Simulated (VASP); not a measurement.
**LaRu2: the relaxed cell at several levels**

Aim: relax LaRu2 at several levels and hold each cell against experiment. The levels: PBEsol, LDA, PBE, r2SCAN and PBEsol + D3(BJ). The start is a cell from a database of measured crystal structures.

Calculated with VASP 6.6.1; PBEsol; plane waves and PAW (La, Ru_pv), in the first sound run; inputs show where later runs differ.

## 1. Set-up

Before any relaxation, the start is as follows. The structure is cubic, space group Fd-3m (No. 227). The conventional cell has a = 7.710 Å, b = 7.710 Å, c = 7.710 Å, α = 90.00°, β = 90.00°, γ = 90.00°. Nearest to La lie 12 Ru at 3.20 Å and 4 La at 3.34 Å. Nearest to Ru lie 6 Ru at 2.73 Å and 6 La at 3.20 Å. Farther neighbours are not listed.

Structure file:

```cif
data_structure
_symmetry_space_group_name_H-M 'P 1'
_symmetry_Int_Tables_number 1
_cell_length_a 5.4518
_cell_length_b 5.4518
_cell_length_c 5.4518
_cell_angle_alpha 60.000
_cell_angle_beta 60.000
_cell_angle_gamma 60.000
_cell_volume 114.58
loop_
_atom_site_label
_atom_site_type_symbol
_atom_site_fract_x
_atom_site_fract_y
_atom_site_fract_z
_atom_site_occupancy
La1 La 0.00000 0.00000 0.00000 1
La2 La 0.25000 0.25000 0.25000 1
Ru3 Ru 0.62500 0.62500 0.62500 1
Ru4 Ru 0.12500 0.62500 0.62500 1
Ru5 Ru 0.62500 0.62500 0.12500 1
Ru6 Ru 0.62500 0.12500 0.62500 1
```

## 2. Relaxation with PBEsol

Properties are meant for the cell that this level of theory prefers, so cell and atoms are relaxed first (ISIF = 3) until forces and stress are small; EDIFFG sets the threshold. PBEsol restores the gradient expansion of exchange and is tuned for the cells of solids.

INCAR

```
SYSTEM = LaRu2
PREC = Accurate
ENCUT = 520
EDIFF = 1E-06
NELM = 100
ISMEAR = -1
SIGMA = 0.05
LREAL = .FALSE.
ALGO = Normal
GGA = PS
NBANDS = 48
LASPH = .TRUE.
LORBIT = 11
LWAVE = .FALSE.
LCHARG = .FALSE.
KPAR = 2
IBRION = 2
NSW = 60
ISIF = 3
EDIFFG = -0.01
```

POSCAR

```
LaRu2
1.0
    0.0000000000      3.8550000000      3.8550000000
    3.8550000000      0.0000000000      3.8550000000
    3.8550000000      3.8550000000      0.0000000000
La Ru
2 4
Direct
    0.0000000000      0.0000000000      0.0000000000
    0.2500000000      0.2500000000      0.2500000000
    0.6250000000      0.6250000000      0.6250000000
    0.1250000000      0.6250000000      0.6250000000
    0.6250000000      0.6250000000      0.1250000000
    0.6250000000      0.1250000000      0.6250000000
```

KPOINTS

```
Automatic mesh
0
Gamma
5 5 5
0 0 0
```

Potentials, in the order of the species: La and Ru_pv (PBE family, release 64).

Started as:

```sh
mpirun -np 2 vasp_std
```

What it wrote:

```text
[banner, memory and clock lines left out]
running    2 mpi-ranks, on    1 nodes
 distrk:  each k-point on    1 cores,    2 groups
 distr:  one band on    1 cores,    1 groups

 POSCAR found type information on POSCAR LaRu
 POSCAR found :  2 types and       6 ions
|                                                                             |
|               ----> ADVICE to this user running VASP <----                  |
|                                                                             |
|     You enforced a specific xc type in the INCAR file but a different       |
|     [... a line on the potential file left out ...]
|     I HOPE YOU KNOW WHAT YOU ARE DOING!                                     |
|                                                                             |

 LDA part: xc-table for (Slater+PW92), standard interpolation
 POSCAR, INCAR and KPOINTS ok, starting setup
 FFT: planning ... GRIDC
 FFT: planning ... GRID_SOFT
 FFT: planning ... GRID
 WAVECAR not read
 entering main loop
       N       E                     dE             d eps       ncg     rms          rms(c)
DAV:   1     0.989050759794E+03    0.98905E+03   -0.37183E+04  1232   0.258E+03
DAV:   2     0.851591800284E+02   -0.90389E+03   -0.86205E+03  1088   0.538E+02
DAV:   3    -0.355274778622E+02   -0.12069E+03   -0.11434E+03  1424   0.198E+02
DAV:   4    -0.552621796016E+02   -0.19735E+02   -0.18302E+02  1872   0.595E+01
DAV:   5    -0.574327279645E+02   -0.21705E+01   -0.19949E+01  1832   0.178E+01    0.254E+01
DAV:   6    -0.567271703546E+02    0.70556E+00   -0.14658E+02  1528   0.637E+01    0.134E+01
DAV:   7    -0.520120276087E+02    0.47151E+01   -0.26794E+01  1592   0.332E+01    0.489E+00
DAV:   8    -0.517793824093E+02    0.23265E+00   -0.37474E+00  1736   0.947E+00    0.280E+00
DAV:   9    -0.517256732455E+02    0.53709E-01   -0.44920E-01  1688   0.392E+00    0.819E-01
DAV:  10    -0.517187643680E+02    0.69089E-02   -0.35961E-02  1816   0.104E+00    0.377E-01
DAV:  11    -0.517187945890E+02   -0.30221E-04   -0.41711E-03  1792   0.371E-01    0.127E-01
DAV:  12    -0.517185561605E+02    0.23843E-03   -0.13965E-03  1784   0.204E-01    0.393E-02
DAV:  13    -0.517185864399E+02   -0.30279E-04   -0.21572E-04  1704   0.560E-02    0.150E-02
DAV:  14    -0.517185903796E+02   -0.39397E-05   -0.18211E-05  1648   0.210E-02    0.135E-02
DAV:  15    -0.517185948321E+02   -0.44525E-05   -0.18629E-05  1432   0.228E-02    0.710E-03
DAV:  16    -0.517185947719E+02    0.60269E-07   -0.19651E-06   928   0.963E-03
   1 F= -.51718595E+02 E0= -.51685169E+02  d E =-.517186E+02
 curvature:   0.00 expect dE= 0.000E+00 dE for cont linesearch  0.000E+00
 trial: gam= 0.00000 g(F)=  0.115E-51 g(S)=  0.513E+00 ort = 0.000E+00 (trialstep = 0.100E+01)
 search vector abs. value=  0.513E+00
 bond charge predicted
       N       E                     dE             d eps       ncg     rms          rms(c)
DAV:   1    -0.684334005817E+02   -0.16715E+02   -0.32396E+02  1056   0.124E+02    0.463E+01
DAV:   2    -0.555232695093E+02    0.12910E+02   -0.11717E+02  1568   0.722E+01    0.144E+01
DAV:   3    -0.518397211879E+02    0.36835E+01   -0.16243E+01  1576   0.281E+01    0.666E+00
DAV:   4    -0.515074820649E+02    0.33224E+00   -0.29146E+00  1664   0.107E+01    0.477E+00
DAV:   5    -0.515629854274E+02   -0.55503E-01   -0.41164E-01  1784   0.415E+00    0.322E+00
DAV:   6    -0.515366478734E+02    0.26338E-01   -0.39671E-01  1656   0.364E+00    0.596E-01
DAV:   7    -0.515389030352E+02   -0.22552E-02   -0.54121E-02  1840   0.140E+00    0.490E-01
DAV:   8    -0.515435848209E+02   -0.46818E-02   -0.16982E-02  1576   0.843E-01    0.223E-01
DAV:   9    -0.515419732688E+02    0.16116E-02   -0.12339E-02  1640   0.750E-01    0.102E-01
DAV:  10    -0.515423920305E+02   -0.41876E-03   -0.24940E-03  1672   0.210E-01    0.661E-02
DAV:  11    -0.515424607503E+02   -0.68720E-04   -0.33854E-04  1608   0.695E-02    0.524E-02
DAV:  12    -0.515425071544E+02   -0.46404E-04   -0.31521E-04  1376   0.968E-02    0.596E-03
DAV:  13    -0.515425105979E+02   -0.34435E-05   -0.34244E-05  1552   0.274E-02    0.536E-03
DAV:  14    -0.515425114413E+02   -0.84339E-06   -0.23252E-06  1008   0.106E-02
   2 F= -.51542511E+02 E0= -.51512121E+02  d E =0.176083E+00
[...]
3 F= -.51822153E+02 E0= -.51789936E+02  d E =-.103558E+00
 curvature:  -0.18 expect dE=-0.486E-04 dE for cont linesearch -0.486E-04
 ZBRENT: interpolating
 opt :   0.3938  next Energy=   -51.822199 (dE=-0.104E+00)
 bond charge predicted
       N       E                     dE             d eps       ncg     rms          rms(c)
DAV:   1    -0.518232236674E+02   -0.10719E-02   -0.19688E-02  1096   0.986E-01    0.256E-01
DAV:   2    -0.518224631815E+02    0.76049E-03   -0.71695E-03  1592   0.554E-01    0.103E-01
DAV:   3    -0.518221949014E+02    0.26828E-03   -0.14156E-03  1544   0.247E-01    0.321E-02
DAV:   4    -0.518221843888E+02    0.10513E-04   -0.19897E-04  1616   0.890E-02    0.167E-02
DAV:   5    -0.518221875617E+02   -0.31729E-05   -0.12182E-05  1496   0.272E-02    0.881E-03
DAV:   6    -0.518221907788E+02   -0.32171E-05   -0.19332E-06   952   0.847E-03    0.233E-03
DAV:   7    -0.518221910717E+02   -0.29288E-06   -0.48673E-07   672   0.758E-03
   4 F= -.51822191E+02 E0= -.51789999E+02  d E =-.103596E+00
 curvature:  -0.17 expect dE=-0.595E-07 dE for cont linesearch -0.595E-07
 trial: gam= 0.00000 g(F)=  0.717E-50 g(S)=  0.354E-06 ort =-0.426E-03 (trialstep = 0.879E+00)
 search vector abs. value=  0.354E-06
 reached required accuracy - stopping structural energy minimisation
```

Wall time 1.7 min (2 MPI ranks of Intel Xeon 6975P-C (Granite Rapids), shared host); peak memory 0.57 GiB; 3.3 min of CPU time.

Lines that name or quote the potential files are left out of all logs, and their timing lines are given in words.

From OUTCAR (step 2):

```text
ion  position               nearest neighbor table
   1  0.000  0.000  0.000-   3 3.20   5 3.20   6 3.20   3 3.20   4 3.20   5 3.20   3 3.20   4 3.20
                             6 3.20   4 3.20   5 3.20   6 3.20   2 3.34   2 3.34   2 3.34   2 3.34
   2  0.250  0.250  0.250-   4 3.20   5 3.20   6 3.20   3 3.20   4 3.20   6 3.20   3 3.20   4 3.20
                             5 3.20   3 3.20   5 3.20   6 3.20   1 3.34   1 3.34   1 3.34   1 3.34
   3  0.625  0.625  0.625-   4 2.73   5 2.73   6 2.73   5 2.73   6 2.73   4 2.73   1 3.20   2 3.20
                             1 3.20   2 3.20   1 3.20   2 3.20
   4  0.125  0.625  0.625-   3 2.73   5 2.73   6 2.73   3 2.73   5 2.73   6 2.73   2 3.20   1 3.20
                             1 3.20   2 3.20   2 3.20   1 3.20
   5  0.625  0.625  0.125-   3 2.73   3 2.73   4 2.73   6 2.73   6 2.73   4 2.73   1 3.20   2 3.20
                             1 3.20   2 3.20   1 3.20   2 3.20
   6  0.625  0.125  0.625-   3 2.73   5 2.73   3 2.73   4 2.73   5 2.73   4 2.73   2 3.20   1 3.20
                             2 3.20   2 3.20   1 3.20   1 3.20

  LATTYP: Found a face centered cubic cell.
 ALAT       =     7.7100000000

 Subroutine GETGRP returns: Found 48 space group operations
 (whereof 24 operations were pure point group operations)

The static configuration has the point symmetry T_d .
 The point group associated with its full space group is O_h .

 Found     10 irreducible k-points:

   k-points           NKPTS =     10   k-points in BZ     NKDIM =     10   number of bands    NBANDS=     48

   dimension x,y,z NGX =    42 NGY =   42 NGZ =   42
   dimension x,y,z NGXF=    84 NGYF=   84 NGZF=   84

   ENCUT  =  520.0 eV  38.22 Ry    6.18 a.u.  10.14 10.14 10.14*2*pi/ulx,y,z

   NELECT =      78.0000    total number of electrons

 k-points in reciprocal lattice and weights: Automatic mesh
   0.00000000  0.00000000  0.00000000       0.008
   0.20000000  0.00000000  0.00000000       0.064
   0.40000000  0.00000000  0.00000000       0.064
   0.20000000  0.20000000  0.00000000       0.048
   0.40000000  0.20000000  0.00000000       0.192
  -0.40000000  0.20000000  0.00000000       0.192
  -0.20000000  0.20000000  0.00000000       0.096
   0.40000000  0.40000000  0.00000000       0.048
  -0.40000000  0.40000000  0.00000000       0.096
  -0.40000000  0.40000000  0.20000000       0.192

 average (electrostatic) potential at core
       1 -91.3422       2 -91.3422       3 -67.7646       4 -67.7646       5 -67.7646
       6 -67.7646

 E-fermi :  11.2141

 k-point     1 :       0.0000    0.0000    0.0000
  band No.  band energies     occupation
    ...
     36      11.2189      0.95244
     37      11.2189      0.95244
     38      11.2189      0.95244
     39      11.2609      0.56413
     40      11.2609      0.56413
     41      12.7227      0.00000
     42      12.7227      0.00000
     43      12.7227      0.00000
     44      13.2875      0.00000
     45      13.7195      0.00000
    ...

 k-point     2 :       0.2000    0.0000    0.0000
  band No.  band energies     occupation
    ...
     34      10.8054      1.99944
     35      10.8054      1.99944
     36      11.1278      1.69808
     37      11.1934      1.20412
     38      11.1934      1.20412
     39      11.6151      0.00066
     40      11.6151      0.00066
     41      11.8294      0.00001
     42      12.4265      0.00000
     43      12.4265      0.00000
    ...

 k-point     3 :       0.4000    0.0000    0.0000
  band No.  band energies     occupation
    ...
     35      10.1606      2.00000
     36      10.1606      2.00000
     37      10.9938      1.97592
     38      11.1167      1.75072
     39      11.1167      1.75072
     40      11.5850      0.00120
     41      11.5850      0.00120
     42      12.5310      0.00000
     43      12.5310      0.00000
     44      12.8030      0.00000
    ...

  Total        0.0038283      0.0038283      0.0038283      0.0000000     -0.0000000      0.0000000
  in kB        0.0559465      0.0559465      0.0559465      0.0000000     -0.0000000      0.0000000
  external PRESSURE =       0.0559465 kB  Pullay stress =       0.0000000 kB

  energy-cutoff  :      520.00
  volume of cell :      109.63
      direct lattice vectors                 reciprocal lattice vectors
     0.000000000  3.798726019  3.798726019    -0.131623075  0.131623075  0.131623075
     3.798726019 -0.000000000  3.798726019     0.131623075 -0.131623075  0.131623075
     3.798726019  3.798726019 -0.000000000     0.131623075  0.131623075 -0.131623075

 POSITION                                       TOTAL-FORCE (eV/Angst)
 -----------------------------------------------------------------------------------
      0.00000      3.79873      3.79873        -0.000000     -0.000000     -0.000000
      1.89936      1.89936      1.89936         0.000000      0.000000      0.000000
      4.74841      4.74841      4.74841        -0.000000     -0.000000     -0.000000
      4.74841      2.84904      2.84904        -0.000000     -0.000000     -0.000000
      2.84904      2.84904      4.74841        -0.000000     -0.000000     -0.000000
      2.84904      4.74841      2.84904        -0.000000     -0.000000     -0.000000
 -----------------------------------------------------------------------------------
    total drift:                                0.000000      0.000000      0.000000

  FREE ENERGIE OF THE ION-ELECTRON SYSTEM (eV)
  ---------------------------------------------------
  free  energy   TOTEN  =       -51.8221910717 eV

  energy  without entropy=      -51.7578064906  energy(sigma->0) =      -51.78999878

 reached required accuracy - stopping structural energy minimisation

 total charge
# of ion       s       p       d       f       tot
--------------------------------------------------
    1        2.080   5.576   0.936   0.220   8.812
    2        2.080   5.576   0.936   0.220   8.812
    3        0.426   6.197   6.035   0.000  12.657
    4        0.426   6.197   6.035   0.000  12.657
    5        0.426   6.197   6.035   0.000  12.657
    6        0.426   6.197   6.035   0.000  12.657
--------------------------------------------------
tot          5.864  35.939  26.011   0.440  68.254

[... 3 further parts left out ...]
```

CONTCAR:

```
LaRu2
   1.00000000000000
     0.0000000000000000    3.7987260191344587    3.7987260191344587
     3.7987260191344587   -0.0000000000000000    3.7987260191344587
     3.7987260191344587    3.7987260191344587   -0.0000000000000000
  La              Ru
     2     4
Direct
     1.0000000000000000    0.0000000000000000    0.0000000000000000
     0.2500000000000000    0.2500000000000000    0.2500000000000000
     0.6250000000000000    0.6250000000000000    0.6250000000000000
     0.1250000000000000    0.6250000000000000    0.6250000000000000
     0.6250000000000000    0.6250000000000000    0.1250000000000000
     0.6250000000000000    0.1250000000000000    0.6250000000000000
```

The k-mesh is coarse for a metal. The PAW data sets were made with PBE, which is usual practice but a small mismatch for other functionals. The run keeps the 48 symmetry operations of its start, so it cannot find a distortion of lower symmetry.

Step by step:

```csv
step,energy less that of the first step (eV),largest force (eV/Å),pressure (GPa),volume (Å³)
1,0.0000,0.0000,-6.45,114.58
2,0.1761,0.0000,13.00,102.30
3,-0.1036,0.0000,-0.16,109.73
4,-0.1036,0.0000,0.01,109.63
```

```csv
"conventional cell, symmetrised",before,after,change
a (Å),7.710,7.597,-1.5 %
b (Å),7.710,7.597,-1.5 %
c (Å),7.710,7.597,-1.5 %
volume (Å³/atom),19.10,18.27,-4.3 %
```

Final coordinates:

```xyz
6
Lattice="0.0000 3.7987 3.7987 3.7987 0.0000 3.7987 3.7987 3.7987 0.0000" Properties=species:S:1:pos:R:3 pbc="T T T"
La    0.0000    0.0000    0.0000
La    1.8994    1.8994    1.8994
Ru    4.7484    4.7484    4.7484
Ru    4.7484    2.8490    2.8490
Ru    2.8490    2.8490    4.7484
Ru    2.8490    4.7484    2.8490
```

Numbers from this step:

```
electrons                       : 78
bands                           : 48
irreducible k points            : 10
symmetry operations             : 48
free energy (TOTEN)             : -51.8222 eV
energy at zero smearing         : -51.7900 eV
Fermi energy                    : 11.21 eV
pressure                        : 0.005595 GPa
metallic                        : yes
SCF cycles over all ionic steps : 49
```

It ends with forces that vanish by symmetry and a pressure of 0.01 GPa. The volume lies -4.3 % from that of the database's start, which holds the thermal and zero-point expansion of its experiment. The conventional cell has a = 7.597 Å.

[end of part 1 of 3]

[Lines on the potential files, build, host, timing and source positions are cut from VASP's logs without a mark.]

[Logs are printed without paths, hosts, clocks, repeated set-up lines and the standing remarks that a program may print on its own settings, such as how far it seeks lower states.]

[Hosts, paths, dates, database ids (printed as entryN), source tags and the programs' standing remarks are cut or masked in the printed files.]

[A measured line is paired with the nearest computed mode of its activity, which favours agreement.]

[In band tables of VASP the shares of atoms and orbitals are scaled to a sum of 1 inside the atoms' spheres.]
